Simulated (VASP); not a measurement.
# MnO2 (P-3m1) in VASP: single point with LDA+U

Aim: the single point of MnO2 with LDA+U.

Program: VASP 6.6.1. These are calculated values, not measurements. Logs are shortened: lines on timing, memory, paths and dates and some standing lists are left out, and cuts for length are marked.

## (1) The cell of the first run

It takes space group P-3m1 (No. 164, trigonal). The conventional cell has a = 2.864 Å, b = 2.864 Å, c = 4.382 Å, α = 90.00°, β = 90.00°, γ = 120.00°. Mn (site symmetry -3m) has 6 O at 1.90 Å within 2.5 Å. O (site symmetry 3m) has 3 Mn at 1.90 Å and 3 O at 2.49 Å within 2.5 Å.

## (2) Single point, LDA+U, collinear spin, ferromagnetic start (strain hydro of +0.005, then relaxed in part)

INCAR

```
SYSTEM = MnO2
PREC = Accurate
ENCUT = 520
EDIFF = 1E-6
ISMEAR = 0
SIGMA = 0.01
LREAL = .FALSE.
LASPH = .TRUE.
NELM = 150
ALGO = Normal
ISIF = 2
LWAVE = .FALSE.
LCHARG = .TRUE.
ISPIN = 2
MAGMOM = 2.98 0 0
LORBIT = 11
LMAXMIX = 4
LDAU = .TRUE.
LDAUTYPE = 2
LDAUL = 2 -1
LDAUU = 3.9 0
LDAUJ = 0 0
LDAUPRINT = 1
LELF = .TRUE.
LVHAR = .TRUE.
NBANDS = 24
```

KPOINTS

```
regular mesh
0
G
  9 9 6
  0 0 0
```

POSCAR

```
MnO2
1.0
    2.8641250497      0.0000000000      0.0000000000
   -1.4320625248      2.4804050526      0.0000000000
    0.0000000000      0.0000000000      4.3819798430
Mn O
1 2
Direct
    0.0000000000      0.0000000000      0.5000000000
    0.6666666667      0.3333333333      0.2880324266
    0.3333333333      0.6666666667      0.7119675734
```

Potentials or basis: VASP PAW LDA potentials, release 64 (Mn_pv, O).

Command:

```console
> cat potpaw_LDA.64/Mn_pv/POTCAR potpaw_LDA.64/O/POTCAR > POTCAR
> mpirun -np 1 vasp_std > vasp.out
```

OUTCAR:

```text
SYSTEM = MnO2
   PREC = Accurate
   ENCUT = 520
   EDIFF = 1E-6
   ISMEAR = 0
   LREAL = .FALSE.
   LASPH = .TRUE.
   NELM = 150
   ISIF = 2
   ISPIN = 2
   LORBIT = 11

 ion  position               nearest neighbor table
   1  0.000  0.000  0.500-   2 1.90   3 1.90   3 1.90   2 1.90   2 1.90   3 1.90
   2  0.667  0.333  0.288-   1 1.90   1 1.90   1 1.90
   3  0.333  0.667  0.712-   1 1.90   1 1.90   1 1.90

  LATTYP: Found a hexagonal cell.
 ALAT       =     2.8641250497
 C/A-ratio  =     1.5299540931

  Lattice vectors:

 A1 = (   2.8641250497,   0.0000000000,   0.0000000000)
 A2 = (  -1.4320625248,   2.4804050526,   0.0000000000)
 A3 = (   0.0000000000,   0.0000000000,   4.3819798430)

Analysis of symmetry for initial positions (statically):
=====================================================================
 Subroutine PRICEL returns:
 Original cell was already a primitive cell.

 Routine SETGRP: Setting up the symmetry group for a
 hexagonal supercell.

 Subroutine GETGRP returns: Found 12 space group operations
 (whereof 12 operations were pure point group operations)
 out of a pool of 24 trial point group operations.

The static configuration has the point symmetry D_3d.

Analysis of symmetry for dynamics (positions and initial velocities):
=====================================================================
 Subroutine PRICEL returns:
 Original cell was already a primitive cell.

 Routine SETGRP: Setting up the symmetry group for a
 hexagonal supercell.

 Subroutine GETGRP returns: Found 12 space group operations
 (whereof 12 operations were pure point group operations)
 out of a pool of 24 trial point group operations.

The dynamic configuration has the point symmetry D_3d.

Analysis of structural, dynamic, and magnetic symmetry:
=====================================================================
 Subroutine PRICEL returns:
 Original cell was already a primitive cell.

 Routine SETGRP: Setting up the symmetry group for a
 hexagonal supercell.

 Subroutine GETGRP returns: Found 12 space group operations
 (whereof 12 operations were pure point group operations)
 out of a pool of 24 trial point group operations.

The overall configuration has the point symmetry D_3d.

 Subroutine INISYM returns: Found 12 space group operations
 (whereof 12 operations are pure point group operations),
 and found     1 'primitive' translations

----------------------------------------------------------------------------------------

                                     Primitive cell

  volume of cell :      31.1304

  direct lattice vectors                    reciprocal lattice vectors
     2.864125050  0.000000000  0.000000000     0.349146767  0.201579980  0.000000000
    -1.432062525  2.480405053  0.000000000     0.000000000  0.403159959  0.000000000
     0.000000000  0.000000000  4.381979843     0.000000000  0.000000000  0.228207348

  length of vectors
     2.864125050  2.864125050  4.381979843     0.403159959  0.403159959  0.228207348

  position of ions in fractional coordinates (direct lattice)
     0.000000000  0.000000000  0.500000000
     0.666666667  0.333333333  0.288032427
     0.333333333  0.666666667  0.711967573

  ion indices of the primitive-cell ions
   primitive index   ion index
                 1           1
                 2           2
                 3           3

----------------------------------------------------------------------------------------

 KPOINTS: regular mesh

Automatic generation of k-mesh.
 Grid dimensions read from file:
 generate k-points for:    9    9    6

 Generating k-lattice:

  Cartesian coordinates                     Fractional coordinates (reciprocal lattice)
     0.038794085  0.022397776  0.000000000     0.111111111 -0.000000000  0.000000000
     0.000000000  0.044795551  0.000000000     0.000000000  0.111111111  0.000000000
     0.000000000  0.000000000  0.038034558     0.000000000  0.000000000  0.166666667

  Length of vectors
     0.044795551  0.044795551  0.038034558

  Shift w.r.t. Gamma in fractional coordinates (k-lattice)
     0.000000000  0.000000000  0.000000000

 Subroutine IBZKPT returns following result:
 ===========================================

 Found     62 irreducible k-points:

 Following reciprocal coordinates:
            Coordinates               Weight
  0.000000  0.000000  0.000000      1.000000
  0.111111  0.000000  0.000000      6.000000
  0.222222  0.000000  0.000000      6.000000
  0.333333  0.000000  0.000000      6.000000
  0.444444  0.000000  0.000000      6.000000
  0.111111  0.111111  0.000000      6.000000
[... 16 lines left out ...]
  0.222222  0.111111  0.166667     12.000000
 -0.111111  0.333333  0.166667     12.000000
 [... further k-points ...]
   k-points           NKPTS =     62   k-points in BZ     NKDIM =     62   number of bands    NBANDS=     24
   number of dos      NEDOS =    301   number of ions     NIONS =      3
   total plane-waves  NPLWV =  20736
   dimension x,y,z NGX =    24 NGY =   24 NGZ =   36
   dimension x,y,z NGXF=    48 NGYF=   48 NGZF=   72
   ions per type =               1   2
   NGX,Y,Z   is equivalent  to a cutoff of  13.93, 13.93, 13.66 a.u.
   NGXF,Y,Z  is equivalent  to a cutoff of  27.86, 27.86, 27.32 a.u.
 SYSTEM =  MnO2
   PREC   = accura    normal or accurate (medium, high low for compatibility)
   ISTART =      0    job   : 0-new  1-cont  2-samecut
   ICHARG =      2    charge: 1-file 2-atom 10-const
   ISPIN  =      2    spin polarized calculation?
   LNONCOLLINEAR =      F non collinear calculations
   LSORBIT =      F    spin-orbit coupling
   LASPH  =      T    aspherical Exc in radial PAW
   ENCUT  =  520.0 eV  38.22 Ry    6.18 a.u.   5.33  5.33  8.15*2*pi/ulx,y,z
   NELM   =    150;   NELMIN=  2; NELMDL= -5     # of ELM steps
   EDIFF  = 0.1E-05   stopping-criterion for ELM
   LREAL  =      F    real-space projection
   EDIFFG = 0.1E-04   stopping-criterion for IOM
   NSW    =      0    number of steps for IOM
   IBRION =     -1    ionic relax: 0-MD 1-quasi-New 2-CG
   NFREE  =      0    steps in history (QN), initial steepest desc. (CG)
   ISIF   =      2    stress and relaxation
   ISYM   =      2    0-nonsym 1-usesym 2-fastsym
   POTIM  = 0.5000    time-step for ionic-motion
   TEBEG  =    0.0;   TEEND  =   0.0 temperature during run
   PSTRESS=    0.0 pullay stress
   NELECT =      25.0000    total number of electrons
   NUPDOWN=      -1.0000    fix difference up-down
   EMIN   =  10.00;   EMAX   =-10.00  energy-range for DOS
   EFERMI =   0.00;   METHOD = LEGACY
   ISMEAR =     0;   SIGMA  =   0.01  broadening in eV -4-tet -1-fermi 0-gaus
   EFERMI_NEDOS =   21; number of points for ismear=-14 and -15
   IALGO  =     38    algorithm
   IMIX   =      4    mixing-type and parameters
     AMIX     =   0.40;   BMIX     =  1.00
     AMIX_MAG =   1.60;   BMIX_MAG =  1.00
  volume/ion in A,a.u.               =      10.38        70.03
  Fermi-wavevector in a.u.,A,eV,Ry     =   1.521691  2.875579 31.504888  2.315544
  Thomas-Fermi vector in A             =   2.630372
   LORBIT       =     11    0 simple, 1 ext, 2 COOP (PROOUT), +10 PAW based schemes
 LDA+U is selected, type is set to LDAUTYPE =  2
   angular momentum for each species LDAUL =     2   -1
   U (eV)           for each species LDAUU =   3.9  0.0
   J (eV)           for each species LDAUJ =   0.0  0.0
   GGA     = CA    functional components
   LHFCALC =     F    Hartree Fock is set to
   AEXX    =    0.0000 exact exchange contribution
   IVDW    =     0    specifies the selected vdW correction
   LEPSILON=     F    determine dielectric tensor
   LRPA    =     F    only Hartree local field effects (RPA)
 spin polarized calculation
 Gauss-broadening in eV      SIGMA  =   0.01
  energy-cutoff  :      520.00
  volume of cell :       31.13
 maximum number of plane-waves:       856
 NGX is ok and might be reduce to    24
   NGX = 11   NGY = 11   NGZ = 17

atom =   1  type =  1  l = 2

 onsite density matrix

spin component  1

  0.7860 -0.0000 -0.0000  0.2041  0.0000
 -0.0000  0.7259 -0.0000  0.0000  0.2041
 -0.0000 -0.0000  0.9604 -0.0000 -0.0000
  0.2041  0.0000 -0.0000  0.7259  0.0000
  0.0000  0.2041 -0.0000  0.0000  0.7860

spin component  2

  0.2093  0.0000 -0.0000 -0.1200  0.0000
  0.0000  0.2240  0.0000  0.0000 -0.1200
 -0.0000  0.0000  0.0932  0.0000 -0.0000
 -0.1200  0.0000  0.0000  0.2240 -0.0000
  0.0000 -0.1200 -0.0000 -0.0000  0.2093

 occupancies and eigenvectors

  o =  0.0932  v =  0.0000  0.0000  0.0000  0.0000  0.0000 -0.0000 -0.0000 -1.0000 -0.0000 -0.0000      0.0000  0.0000  0.0000  0.0000  0.0000  0.0000  0.0000  0.0000  0.0000  0.0000
  o =  0.0964  v =  0.0000  0.0000  0.0000  0.0000  0.0000 -0.2610  0.6397 -0.0000 -0.2455  0.6800      0.0000  0.0000  0.0000  0.0000  0.0000  0.0000  0.0000  0.0000  0.0000  0.0000
  o =  0.0964  v =  0.0000  0.0000  0.0000  0.0000  0.0000 -0.6800 -0.2455  0.0000 -0.6397 -0.2610      0.0000  0.0000  0.0000  0.0000  0.0000  0.0000  0.0000  0.0000  0.0000  0.0000
  o =  0.3369  v =  0.0000  0.0000  0.0000  0.0000  0.0000  0.2454  0.6801  0.0000 -0.2609 -0.6397      0.0000  0.0000  0.0000  0.0000  0.0000  0.0000  0.0000  0.0000  0.0000  0.0000
  o =  0.3369  v =  0.0000  0.0000  0.0000  0.0000  0.0000 -0.6397  0.2609  0.0000  0.6801 -0.2454      0.0000  0.0000  0.0000  0.0000  0.0000  0.0000  0.0000  0.0000  0.0000  0.0000
  o =  0.5497  v =  0.2341  0.7066 -0.0000 -0.2711 -0.6102  0.0000  0.0000  0.0000  0.0000  0.0000      0.0000  0.0000  0.0000  0.0000  0.0000  0.0000  0.0000  0.0000  0.0000  0.0000
  o =  0.5497  v = -0.6102  0.2711 -0.0000  0.7066 -0.2341  0.0000  0.0000  0.0000  0.0000  0.0000      0.0000  0.0000  0.0000  0.0000  0.0000  0.0000  0.0000  0.0000  0.0000  0.0000
  o =  0.9604  v = -0.0000 -0.0000 -1.0000 -0.0000 -0.0000  0.0000  0.0000  0.0000  0.0000  0.0000      0.0000  0.0000  0.0000  0.0000  0.0000  0.0000  0.0000  0.0000  0.0000  0.0000
  o =  0.9622  v =  0.2711 -0.6102  0.0000  0.2341 -0.7066  0.0000  0.0000  0.0000  0.0000  0.0000      0.0000  0.0000  0.0000  0.0000  0.0000  0.0000  0.0000  0.0000  0.0000  0.0000
  o =  0.9622  v =  0.7066  0.2341 -0.0000  0.6102  0.2711  0.0000  0.0000  0.0000  0.0000  0.0000      0.0000  0.0000  0.0000  0.0000  0.0000  0.0000  0.0000  0.0000  0.0000  0.0000

 number of electron      24.9999995 magnetization       3.0000499

 Free energy of the ion-electron system (eV)
  ---------------------------------------------------
  ext. energy  EPLUGINS =         0.00000000
  ---------------------------------------------------
  free energy    TOTEN  =       -23.41477650 eV

  energy without entropy =      -23.41477650  energy(sigma->0) =      -23.41477650

 E-fermi :   3.0860     XC(G=0): -11.7460

 val. band max:        2.9626090691   @ k =   0.0000   0.2222   0.1667
 cond. band min:       4.7179183835   @ k =   0.0000   0.3333   0.3333
 fundamental gap:      1.7553093144
 Fermi energy:         3.0859717590

 spin component 1

 k-point     1 :       0.0000    0.0000    0.0000
  band No.  band energies     occupation
      1     -46.6369      1.00000
      2     -46.6369      1.00000
      3     -46.6013      1.00000
      4     -15.9453      1.00000
      5     -13.2582      1.00000
      6      -3.6261      1.00000
[... 16 lines left out ...]
     23      26.4906      0.00000
     24      26.4907      0.00000
[... 598 lines left out ...]
      2     -46.6667      1.00000
      3     -46.5841      1.00000
      4     -14.9106      1.00000
      5     -13.6642      1.00000
      6      -3.3610      1.00000
[... 16 lines left out ...]
     23      24.3634      0.00000
     24      25.2137      0.00000

 [... further k-points ...]

 spin component 2

 k-point     1 :       0.0000    0.0000    0.0000
  band No.  band energies     occupation
      1     -43.5733      1.00000
      2     -43.5733      1.00000
      3     -43.3875      1.00000
      4     -15.8636      1.00000
      5     -13.2909      1.00000
      6      -1.9468      1.00000
[... 16 lines left out ...]
     23      28.5334      0.00000
     24      28.7476      0.00000
[... 598 lines left out ...]
      2     -43.6083      1.00000
      3     -43.3656      1.00000
      4     -14.8556      1.00000
      5     -13.6072      1.00000
      6      -1.8056      1.00000
[... 16 lines left out ...]
     23      24.9041      0.00000
     24      26.1129      0.00000

 [... further k-points ...]
[... 5 lines left out ...]
  --------------------------------------------------------------------------------------
  -------------------------------------------------------------------------------------
  Total       -0.3093636     -0.3093636      0.1189944     -0.0000000      0.0000000      0.0000000
  in kB      -15.9218975    -15.9218975      6.1242401     -0.0000000      0.0000000      0.0000000
  external PRESSURE =      -8.5731849 kB  Pullay stress =       0.0000000 kB

 VOLUME and BASIS-vectors are now :
 -----------------------------------------------------------------------------
  energy-cutoff  :      520.00
  volume of cell :       31.13
      direct lattice vectors                 reciprocal lattice vectors
     2.864125050  0.000000000  0.000000000     0.349146767  0.201579980  0.000000000
    -1.432062525  2.480405053  0.000000000     0.000000000  0.403159959  0.000000000
     0.000000000  0.000000000  4.381979843     0.000000000  0.000000000  0.228207348

 POSITION                                       TOTAL-FORCE (eV/Angst)
 -----------------------------------------------------------------------------------
      0.00000      0.00000      2.19099         0.000000      0.000000      0.000000
      1.43206      0.82680      1.26215         0.000000      0.000000     -0.097519
     -0.00000      1.65360      3.11983        -0.000000     -0.000000      0.097519
 -----------------------------------------------------------------------------------
    total drift:                                0.000000     -0.000000      0.000000

  FREE ENERGIE OF THE ION-ELECTRON SYSTEM (eV)
  ---------------------------------------------------
  free  energy   TOTEN  =       -23.4147764973 eV

  energy  without entropy=      -23.4147764973  energy(sigma->0) =      -23.41477650

 total charge

# of ion       s       p       d       tot
------------------------------------------
    1        0.368   6.491   4.910  11.769
    2        1.570   3.414   0.000   4.984
    3        1.570   3.414   0.000   4.984
--------------------------------------------------
tot          3.509  13.319   4.910  21.738

 magnetization (x)

# of ion       s       p       d       tot
------------------------------------------
    1        0.029   0.037   3.022   3.088
    2        0.002  -0.067   0.000  -0.065
    3        0.002  -0.067   0.000  -0.065
--------------------------------------------------
tot          0.033  -0.097   3.022   2.959
```

Run time: 36 s. Hardware: 1 thread of Intel Xeon 6975P-C (Granite Rapids), shared host; peak memory 0.19 GiB.

Results:

```
Free energy                                           : -23.4148 eV
Pressure                                              : -0.9 GPa
Largest force                                         : 0.098 eV/Å
Band gap on the k mesh                                : 1.76 eV (least direct gap 2.04 eV)
Net moment                                            : 3.00 μB per cell
Site moments                                          : Mn +3.09; O -0.07 μB
Valence electrons inside the program's atomic spheres : Mn 11.77; O 4.98
```

Forces in eV/Å, atoms in the order of the input:
```
Mn   0.000  0.000  0.000
O    0.000  0.000 -0.098
O    0.000  0.000  0.098
```

Eigenvalues of the final occupation matrices:
```
    site  spin  trace               eigenvalues
site 1 d     1   3.98  0.55 0.55 0.96 0.96 0.96
site 1 d     2   0.96  0.09 0.10 0.10 0.34 0.34
```

Caveat: the cell differs from its parent crystal (strain hydro of +0.005, then relaxed in part); a cell with one magnetic atom can't hold antiferromagnetic order, which such compounds often take. A k mesh can miss the band edges.
